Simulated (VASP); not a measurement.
# Nb3Sb (Pm-3n) in VASP: single point with r2SCAN

Aim: the single point of Nb3Sb with r2SCAN.

All numbers are computed with VASP 6.6.1; they aren't measurements. Logs are shortened: lines on timing, memory, paths and dates and some standing lists are left out, and cuts for length are marked.

## 1. The crystal as given

Symmetry: Pm-3n, No. 223, cubic system. The conventional cell has a = 5.254 Å, b = 5.254 Å, c = 5.254 Å, α = 90.00°, β = 90.00°, γ = 90.00°. Sb (site symmetry m-3) has 12 Nb at 2.94 Å as nearest neighbours. Around Nb (site symmetry -4m2) lie 2 Nb at 2.63 Å and 4 Sb at 2.94 Å.

## 2. Single point, r2SCAN

POSCAR reads:

```
Nb3Sb
1.0
    5.2541545800      0.0000000000      0.0000000000
    0.0000000000      5.2541545800      0.0000000000
    0.0000000000      0.0000000000      5.2541545800
Sb Nb
2 6
Direct
    0.0000000000      0.0000000000      0.0000000000
    0.5000000000      0.5000000000      0.5000000000
    0.2500000000      0.0000000000      0.5000000000
    0.5000000000      0.7500000000      0.0000000000
    0.7500000000      0.0000000000      0.5000000000
    0.5000000000      0.2500000000      0.0000000000
    0.0000000000      0.5000000000      0.7500000000
    0.0000000000      0.5000000000      0.2500000000
```

INCAR.step1 reads:

```
SYSTEM = Nb3Sb
ALGO = Normal
EDIFF = 1E-4
ENCUT = 520
GGA = PE
ISMEAR = -1
LASPH = .TRUE.
LCHARG = .FALSE.
LREAL = .FALSE.
LWAVE = .TRUE.
NBANDS = 54
NELM = 100
PREC = Accurate
SIGMA = 0.1
```

INCAR.step2 reads:

```
SYSTEM = Nb3Sb
ALGO = Normal
EDIFF = 1E-7
ENCUT = 520
ISIF = 2
ISMEAR = -1
ISTART = 1
LASPH = .TRUE.
LCHARG = .TRUE.
LELF = .TRUE.
LMIXTAU = .TRUE.
LREAL = .FALSE.
LVHAR = .TRUE.
LWAVE = .FALSE.
METAGGA = R2SCAN
NBANDS = 54
NELM = 100
PREC = Accurate
SIGMA = 0.1
```

KPOINTS reads:

```
k-points
0
G
  7 7 7
  0 0 0
```

Potentials or basis: VASP PAW PBE potentials, release 64 (Sb, Nb_sv).

Started as:

```
cat potpaw_PBE.64/Sb/POTCAR potpaw_PBE.64/Nb_sv/POTCAR > POTCAR
cp INCAR.step1 INCAR
mpirun -np 1 vasp_std > vasp.out
cp INCAR.step2 INCAR
mpirun -np 1 vasp_std > vasp.out
```

OUTCAR:

```text
SYSTEM = Nb3Sb
   EDIFF = 1E-7
   ENCUT = 520
   ISIF = 2
   ISMEAR = -1
   ISTART = 1
   LASPH = .TRUE.
   LREAL = .FALSE.
   METAGGA = R2SCAN
   NELM = 100
   PREC = Accurate

 ion  position               nearest neighbor table
   1  0.000  0.000  0.000-   3 2.94   4 2.94   5 2.94   6 2.94   7 2.94   8 2.94   3 2.94   5 2.94
                             7 2.94   8 2.94   4 2.94   6 2.94
   2  0.500  0.500  0.500-   3 2.94   4 2.94   5 2.94   6 2.94   7 2.94   8 2.94   4 2.94   6 2.94
                             3 2.94   5 2.94   7 2.94   8 2.94
   3  0.250  0.000  0.500-   5 2.63   5 2.63   1 2.94   1 2.94   2 2.94   2 2.94
   4  0.500  0.750  0.000-   6 2.63   6 2.63   1 2.94   2 2.94   2 2.94   1 2.94
   5  0.750  0.000  0.500-   3 2.63   3 2.63   1 2.94   1 2.94   2 2.94   2 2.94
   6  0.500  0.250  0.000-   4 2.63   4 2.63   1 2.94   2 2.94   2 2.94   1 2.94
   7  0.000  0.500  0.750-   8 2.63   8 2.63   1 2.94   2 2.94   1 2.94   2 2.94
   8  0.000  0.500  0.250-   7 2.63   7 2.63   1 2.94   2 2.94   1 2.94   2 2.94

  LATTYP: Found a simple cubic cell.
 ALAT       =     5.2541545800

  Lattice vectors:

 A1 = (   5.2541545800,   0.0000000000,   0.0000000000)
 A2 = (   0.0000000000,   5.2541545800,   0.0000000000)
 A3 = (   0.0000000000,   0.0000000000,   5.2541545800)

Analysis of symmetry for initial positions (statically):
=====================================================================
 Subroutine PRICEL returns:
 Original cell was already a primitive cell.

 Routine SETGRP: Setting up the symmetry group for a
 simple cubic supercell.

 Subroutine GETGRP returns: Found 48 space group operations
 (whereof 24 operations were pure point group operations)
 out of a pool of 48 trial point group operations.

The static configuration has the point symmetry T_h .
 The point group associated with its full space group is O_h .

Analysis of symmetry for dynamics (positions and initial velocities):
=====================================================================
 Subroutine PRICEL returns:
 Original cell was already a primitive cell.

 Routine SETGRP: Setting up the symmetry group for a
 simple cubic supercell.

 Subroutine GETGRP returns: Found 48 space group operations
 (whereof 24 operations were pure point group operations)
 out of a pool of 48 trial point group operations.

The dynamic configuration has the point symmetry T_h .
 The point group associated with its full space group is O_h .

 Subroutine INISYM returns: Found 48 space group operations
[... 110 lines left out ...]
   ISIF   =      2    stress and relaxation
   ISYM   =      2    0-nonsym 1-usesym 2-fastsym
   POTIM  = 0.5000    time-step for ionic-motion
   TEBEG  =    0.0;   TEEND  =   0.0 temperature during run
   PSTRESS=    0.0 pullay stress
   NELECT =      88.0000    total number of electrons
   NUPDOWN=      -1.0000    fix difference up-down
   EMIN   =  10.00;   EMAX   =-10.00  energy-range for DOS
   EFERMI =   0.00;   METHOD = LEGACY
   ISMEAR =    -1;   SIGMA  =   0.10  broadening in eV -4-tet -1-fermi 0-gaus
   EFERMI_NEDOS =   21; number of points for ismear=-14 and -15
   IALGO  =     38    algorithm
   IMIX   =      4    mixing-type and parameters
     AMIX     =   0.40;   BMIX     =  1.00
     AMIX_MAG =   1.60;   BMIX_MAG =  1.00
  volume/ion in A,a.u.               =      18.13       122.35
  Fermi-wavevector in a.u.,A,eV,Ry     =   1.385903  2.618977 26.133084  1.920727
  Thomas-Fermi vector in A             =   2.510269
   LORBIT       =      0    0 simple, 1 ext, 2 COOP (PROOUT), +10 PAW based schemes
   METAGGA = R2SCAN    functional components
   LHFCALC =     F    Hartree Fock is set to
   AEXX    =    0.0000 exact exchange contribution
   IVDW    =     0    specifies the selected vdW correction
   LEPSILON=     F    determine dielectric tensor
   LRPA    =     F    only Hartree local field effects (RPA)
 non-spin polarized calculation
  energy-cutoff  :      520.00
  volume of cell :      145.05
 maximum number of plane-waves:      3920
 NGX is ok and might be reduce to    40
   NGX = 19   NGY = 19   NGZ = 19

 number of electron      88.0000021 magnetization

 Free energy of the ion-electron system (eV)
  ---------------------------------------------------
  ext. energy  EPLUGINS =         0.00000000
  ---------------------------------------------------
  free energy    TOTEN  =      -203.37233543 eV

  energy without entropy =     -203.24585280  energy(sigma->0) =     -203.30909411

 E-fermi :  12.0347     XC(G=0): -13.3708

 val. band max:       11.9605516290   @ k =   0.4286   0.4286   0.2857
 cond. band min:      12.0884464747   @ k =   0.4286   0.4286   0.1429
 fundamental gap:      0.1278948458
 Fermi energy:        12.0347258443

 k-point     1 :       0.0000    0.0000    0.0000
  band No.  band energies     occupation
      1     -44.4376      2.00000
      2     -44.3487      2.00000
      3     -44.3487      2.00000
      4     -44.0934      2.00000
      5     -44.0934      2.00000
      6     -44.0934      2.00000
[... 1129 lines left out ...]
     53      14.8373      0.00000
     54      14.8903      0.00000

------------------------ aborting loop because EDIFF is reached ----------------------------------------

  FORCE on cell =-STRESS in cart. coord.  units (eV):
  Direction    XX          YY          ZZ          XY          YZ          ZX
  --------------------------------------------------------------------------------------
  -------------------------------------------------------------------------------------
  Total        2.4892629      2.4892629      2.4892629      0.0000000      0.0000000      0.0000000
  in kB       27.4962085     27.4962085     27.4962085      0.0000000      0.0000000      0.0000000
  external PRESSURE =      27.4962085 kB  Pullay stress =       0.0000000 kB

 VOLUME and BASIS-vectors are now :
 -----------------------------------------------------------------------------
  energy-cutoff  :      520.00
  volume of cell :      145.05
      direct lattice vectors                 reciprocal lattice vectors
     5.254154580  0.000000000  0.000000000     0.190325577  0.000000000  0.000000000
     0.000000000  5.254154580  0.000000000     0.000000000  0.190325577  0.000000000
     0.000000000  0.000000000  5.254154580     0.000000000  0.000000000  0.190325577

 POSITION                                       TOTAL-FORCE (eV/Angst)
 -----------------------------------------------------------------------------------
      0.00000      0.00000      0.00000         0.000000      0.000000     -0.000000
      2.62708      2.62708      2.62708         0.000000      0.000000     -0.000000
      1.31354      0.00000      2.62708        -0.000000     -0.000000      0.000000
      2.62708      3.94062      0.00000        -0.000000      0.000000      0.000000
      3.94062      0.00000      2.62708         0.000000     -0.000000     -0.000000
      2.62708      1.31354      0.00000        -0.000000      0.000000     -0.000000
      0.00000      2.62708      3.94062         0.000000      0.000000     -0.000000
      0.00000      2.62708      1.31354        -0.000000     -0.000000      0.000000
 -----------------------------------------------------------------------------------
    total drift:                                0.000000     -0.000000      0.000000

  FREE ENERGIE OF THE ION-ELECTRON SYSTEM (eV)
  ---------------------------------------------------
  free  energy   TOTEN  =      -203.3723354292 eV

  energy  without entropy=     -203.2458527988  energy(sigma->0) =     -203.30909411
```

Wall time 5.8 min (1 thread of Intel Xeon Platinum 8488C (Sapphire Rapids), shared host); peak memory 0.31 GiB.

What came out:

```
Free energy            : -203.3723 eV
Pressure               : 2.7 GPa
Band gap on the k mesh : none (metal or under the smearing width)
```

Levels at points of the mesh, in eV from the Fermi level:
```
           k point  band 41  band 42  band 43  band 44  band 45  band 46  band 47  band 48
(0.00, 0.00, 0.00)    -1.00    -1.00    -0.27    -0.27     1.14     2.46     2.46     2.46
```

Caveat: the PAW data sets were made with another functional, which shifts forces and pressure a little. The run has no spin-orbit coupling, so splittings on Sb are missing.
